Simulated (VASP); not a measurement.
# Ba3Na (P1) in VASP: single point with PBEsol

Aim: the single point of Ba3Na with PBEsol.

Program: VASP 6.6.1. These are calculated values, not measurements. Logs are shortened: lines on timing, memory, paths and dates and some standing lists are left out, and cuts for length are marked.

## (1) The cell of the first run

The typed cell holds 4 atoms: a = 6.215 Å, b = 6.157 Å, c = 6.322 Å, α = 89.70°, β = 90.15°, γ = 90.94°.

## (2) Single point, PBEsol

Input file INCAR:

```
ALGO = Normal ; EDIFF = 1E-6
ENCUT = 500 ; GGA = PS
GGA_COMPAT = False ; ISIF = 2
ISMEAR = 1 ; LASPH = True
LCHARG = True ; LELF = True
LREAL = False ; LVHAR = True
LWAVE = False ; NBANDS = 26
NELM = 120 ; PREC = Accurate
SIGMA = 0.05
```

Input file KPOINTS:

```
k-points
0
Gamma
  3 3 3
```

Input file POSCAR:

```
Ba3Na
1.0
    6.2149400000     -0.0507000000     -0.0079600000
   -0.0507000000      6.1569000000      0.0164800000
   -0.0079600000      0.0164800000      6.3216700000
Na Ba
1 3
Direct
    0.0151600000      0.0102700000      0.0011300000
    0.9797100000      0.5249600000      0.5292400000
    0.5084053814      0.0145888074      0.5028668134
    0.4944900000      0.4865300000      0.9779900000
```

Potentials or basis: VASP PAW PBE potentials, release 64 (Na_pv, Ba_sv).

On the command line:

```console
cat potpaw_PBE.64/Na_pv/POTCAR potpaw_PBE.64/Ba_sv/POTCAR > POTCAR
mpirun -np 1 vasp_std > vasp.out
```

OUTCAR:

```text
EDIFF = 1E-6
   ENCUT = 500
   GGA = PS
   ISIF = 2
   ISMEAR = 1
   LASPH = True
   LREAL = False
   NELM = 120
   PREC = Accurate

 ion  position               nearest neighbor table
   1  0.015  0.010  0.001-
   2  0.980  0.525  0.529-   4 4.15   3 4.24   3 4.26   4 4.28   3 4.43   3 4.59   4 4.61   4 4.75

   3  0.508  0.015  0.503-   4 4.19   2 4.24   2 4.26   4 4.40   4 4.41   2 4.43   2 4.59   4 4.66

   4  0.494  0.487  0.978-   2 4.15   3 4.19   2 4.28   3 4.40   3 4.41   2 4.61   3 4.66   2 4.75

  LATTYP: Found a triclinic cell.
 ALAT       =     6.1571308002
 B/A-ratio  =     1.4091973775
 C/A-ratio  =     1.0267276590
 COS(alpha) =     0.0019220000
 COS(beta)  =     0.0052937259
 COS(gamma) =     0.6978801139

  Lattice vectors:

 A1 = (   0.0507000000,  -6.1569000000,  -0.0164800000)
 A2 = (  -6.1642400000,  -6.1062000000,  -0.0085200000)
 A3 = (   0.0079600000,  -0.0164800000,  -6.3216700000)

Analysis of symmetry for initial positions (statically):
=====================================================================
 Subroutine PRICEL returns:
 Original cell was already a primitive cell.

 Routine SETGRP: Setting up the symmetry group for a
 triclinic supercell.

 Subroutine GETGRP returns: Found  1 space group operations
 (whereof  1 operations were pure point group operations)
 out of a pool of  2 trial point group operations.

The static configuration has the point symmetry C_1 .

Analysis of symmetry for dynamics (positions and initial velocities):
=====================================================================
 Subroutine PRICEL returns:
 Original cell was already a primitive cell.

 Routine SETGRP: Setting up the symmetry group for a
 triclinic supercell.

 Subroutine GETGRP returns: Found  1 space group operations
 (whereof  1 operations were pure point group operations)
 out of a pool of  2 trial point group operations.

The dynamic configuration has the point symmetry C_1 .

 Subroutine INISYM returns: Found  1 space group operations
 (whereof  1 operations are pure point group operations),
 and found     1 'primitive' translations

----------------------------------------------------------------------------------------

                                     Primitive cell
[... 73 lines left out ...]
   NGXF,Y,Z  is equivalent  to a cutoff of  25.68, 25.92, 25.25 a.u.
 SYSTEM =  unknown system
   PREC   = accura    normal or accurate (medium, high low for compatibility)
   ISTART =      0    job   : 0-new  1-cont  2-samecut
   ICHARG =      2    charge: 1-file 2-atom 10-const
   ISPIN  =      1    spin polarized calculation?
   LNONCOLLINEAR =      F non collinear calculations
   LSORBIT =      F    spin-orbit coupling
   LASPH  =      T    aspherical Exc in radial PAW
   ENCUT  =  500.0 eV  36.75 Ry    6.06 a.u.  11.33 11.23 11.53*2*pi/ulx,y,z
   NELM   =    120;   NELMIN=  2; NELMDL= -5     # of ELM steps
   EDIFF  = 0.1E-05   stopping-criterion for ELM
   LREAL  =      F    real-space projection
[... 7 lines left out ...]
   TEBEG  =    0.0;   TEEND  =   0.0 temperature during run
   PSTRESS=    0.0 pullay stress
   NELECT =      37.0000    total number of electrons
   NUPDOWN=      -1.0000    fix difference up-down
   EMIN   =  10.00;   EMAX   =-10.00  energy-range for DOS
   EFERMI =   0.00;   METHOD = LEGACY
   ISMEAR =     1;   SIGMA  =   0.05  broadening in eV -4-tet -1-fermi 0-gaus
   EFERMI_NEDOS =   21; number of points for ismear=-14 and -15
   IALGO  =     38    algorithm
   IMIX   =      4    mixing-type and parameters
     AMIX     =   0.40;   BMIX     =  1.00
     AMIX_MAG =   1.60;   BMIX_MAG =  1.00
  volume/ion in A,a.u.               =      60.47       408.07
  Fermi-wavevector in a.u.,A,eV,Ry     =   0.875540  1.654531 10.429826  0.766571
  Thomas-Fermi vector in A             =   1.995225
   LORBIT       =      0    0 simple, 1 ext, 2 COOP (PROOUT), +10 PAW based schemes
   GGA     = PS    functional components
   LHFCALC =     F    Hartree Fock is set to
   AEXX    =    0.0000 exact exchange contribution
   IVDW    =     0    specifies the selected vdW correction
   LEPSILON=     F    determine dielectric tensor
   LRPA    =     F    only Hartree local field effects (RPA)
 non-spin polarized calculation
 Methfessel and Paxton  Order N= 1 SIGMA  =   0.05
  energy-cutoff  :      500.00
  volume of cell :      241.88
 maximum number of plane-waves:      6167
 NGX is ok and might be reduce to    48
   NGX = 23   NGY = 23   NGZ = 23

 number of electron      36.9999999 magnetization

 Free energy of the ion-electron system (eV)
  ---------------------------------------------------
  ext. energy  EPLUGINS =         0.00000000
  ---------------------------------------------------
  free energy    TOTEN  =        -7.48746077 eV

  energy without entropy =       -7.48303174  energy(sigma->0) =       -7.48598443

 E-fermi :   1.2048     XC(G=0):  -7.1231

 val. band max:        1.2009590974   @ k =  -0.3333  -0.0000   0.3333
 cond. band min:       1.2055052018   @ k =  -0.3333   0.3333   0.0000
 fundamental gap:      0.0045461045
 Fermi energy:         1.2047527452

 k-point     1 :       0.0000    0.0000    0.0000
  band No.  band energies     occupation
      1     -27.9844      2.00000
      2     -27.9368      2.00000
      3     -27.9213      2.00000
      4     -23.2086      2.00000
      5     -23.2028      2.00000
      6     -23.2019      2.00000
[... 395 lines left out ...]
     25       2.5192      0.00000
     26       3.1072      0.00000

------------------------ aborting loop because EDIFF is reached ----------------------------------------

  FORCE on cell =-STRESS in cart. coord.  units (eV):
  Direction    XX          YY          ZZ          XY          YZ          ZX
  --------------------------------------------------------------------------------------
  -------------------------------------------------------------------------------------
  Total       -0.5694686     -0.7920678     -0.7956073      0.1645329     -0.1086717     -0.0463895
  in kB       -3.7720931     -5.2465635     -5.2700093      1.0898466     -0.7198284     -0.3072785
  external PRESSURE =      -4.7628886 kB  Pullay stress =       0.0000000 kB

 VOLUME and BASIS-vectors are now :
 -----------------------------------------------------------------------------
  energy-cutoff  :      500.00
  volume of cell :      241.88
      direct lattice vectors                 reciprocal lattice vectors
     6.214940000 -0.050700000 -0.007960000     0.160913660  0.001324537  0.000199163
    -0.050700000  6.156900000  0.016480000     0.001324537  0.162431435 -0.000421776
    -0.007960000  0.016480000  6.321670000     0.000199163 -0.000421776  0.158187399

 POSITION                                       TOTAL-FORCE (eV/Angst)
 -----------------------------------------------------------------------------------
      0.09369      0.06248      0.00719        -0.077100     -0.018966      0.027849
      6.05801      3.19118      3.34653         0.289123     -0.056543     -0.320611
      3.15497      0.07233      3.17515        -0.156312     -0.099168     -0.154145
      3.04077      2.98656      6.18661        -0.055711      0.174677      0.446907
 -----------------------------------------------------------------------------------
    total drift:                               -0.000433      0.000136     -0.000462

  FREE ENERGIE OF THE ION-ELECTRON SYSTEM (eV)
  ---------------------------------------------------
  free  energy   TOTEN  =        -7.4874607694 eV

  energy  without entropy=       -7.4830317377  energy(sigma->0) =       -7.48598443
```

stdout:

```text
POSCAR found type information on POSCAR NaBa
 POSCAR found :  2 types and       4 ions
 scaLAPACK will be used
 -----------------------------------------------------------------------------
|                                                                             |
|                                                                             |
|     You enforced a specific xc type in the INCAR file but a different       |
|     I HOPE YOU KNOW WHAT YOU ARE DOING!                                     |
|                                                                             |
 -----------------------------------------------------------------------------

 LDA part: xc-table for (Slater+PW92), standard interpolation
 POSCAR, INCAR and KPOINTS ok, starting setup
 FFT: planning ... GRIDC
 FFT: planning ... GRID_SOFT
 FFT: planning ... GRID
 WAVECAR not read
 entering main loop
```

Wall time 68 s (1 thread of Intel Xeon Platinum 8259CL at 2.50GHz (Skylake/Cascade Lake), shared host); peak memory 0.34 GiB.

Results:

- Free energy: -7.4875 eV
- Pressure: -0.5 GPa
- Largest force: 0.483 eV/Å
- Band gap on the k mesh: zero (an odd number of electrons rules out a gap without spin polarisation)

Forces on the atoms (eV/Å):
```
Na  -0.077 -0.019  0.028
Ba   0.289 -0.057 -0.321
Ba  -0.156 -0.099 -0.154
Ba  -0.056  0.175  0.447
```

Caveat: the PAW data sets were made with another functional, which shifts forces and pressure a little; spin-orbit coupling is left out, which moves the levels of the heavy elements.
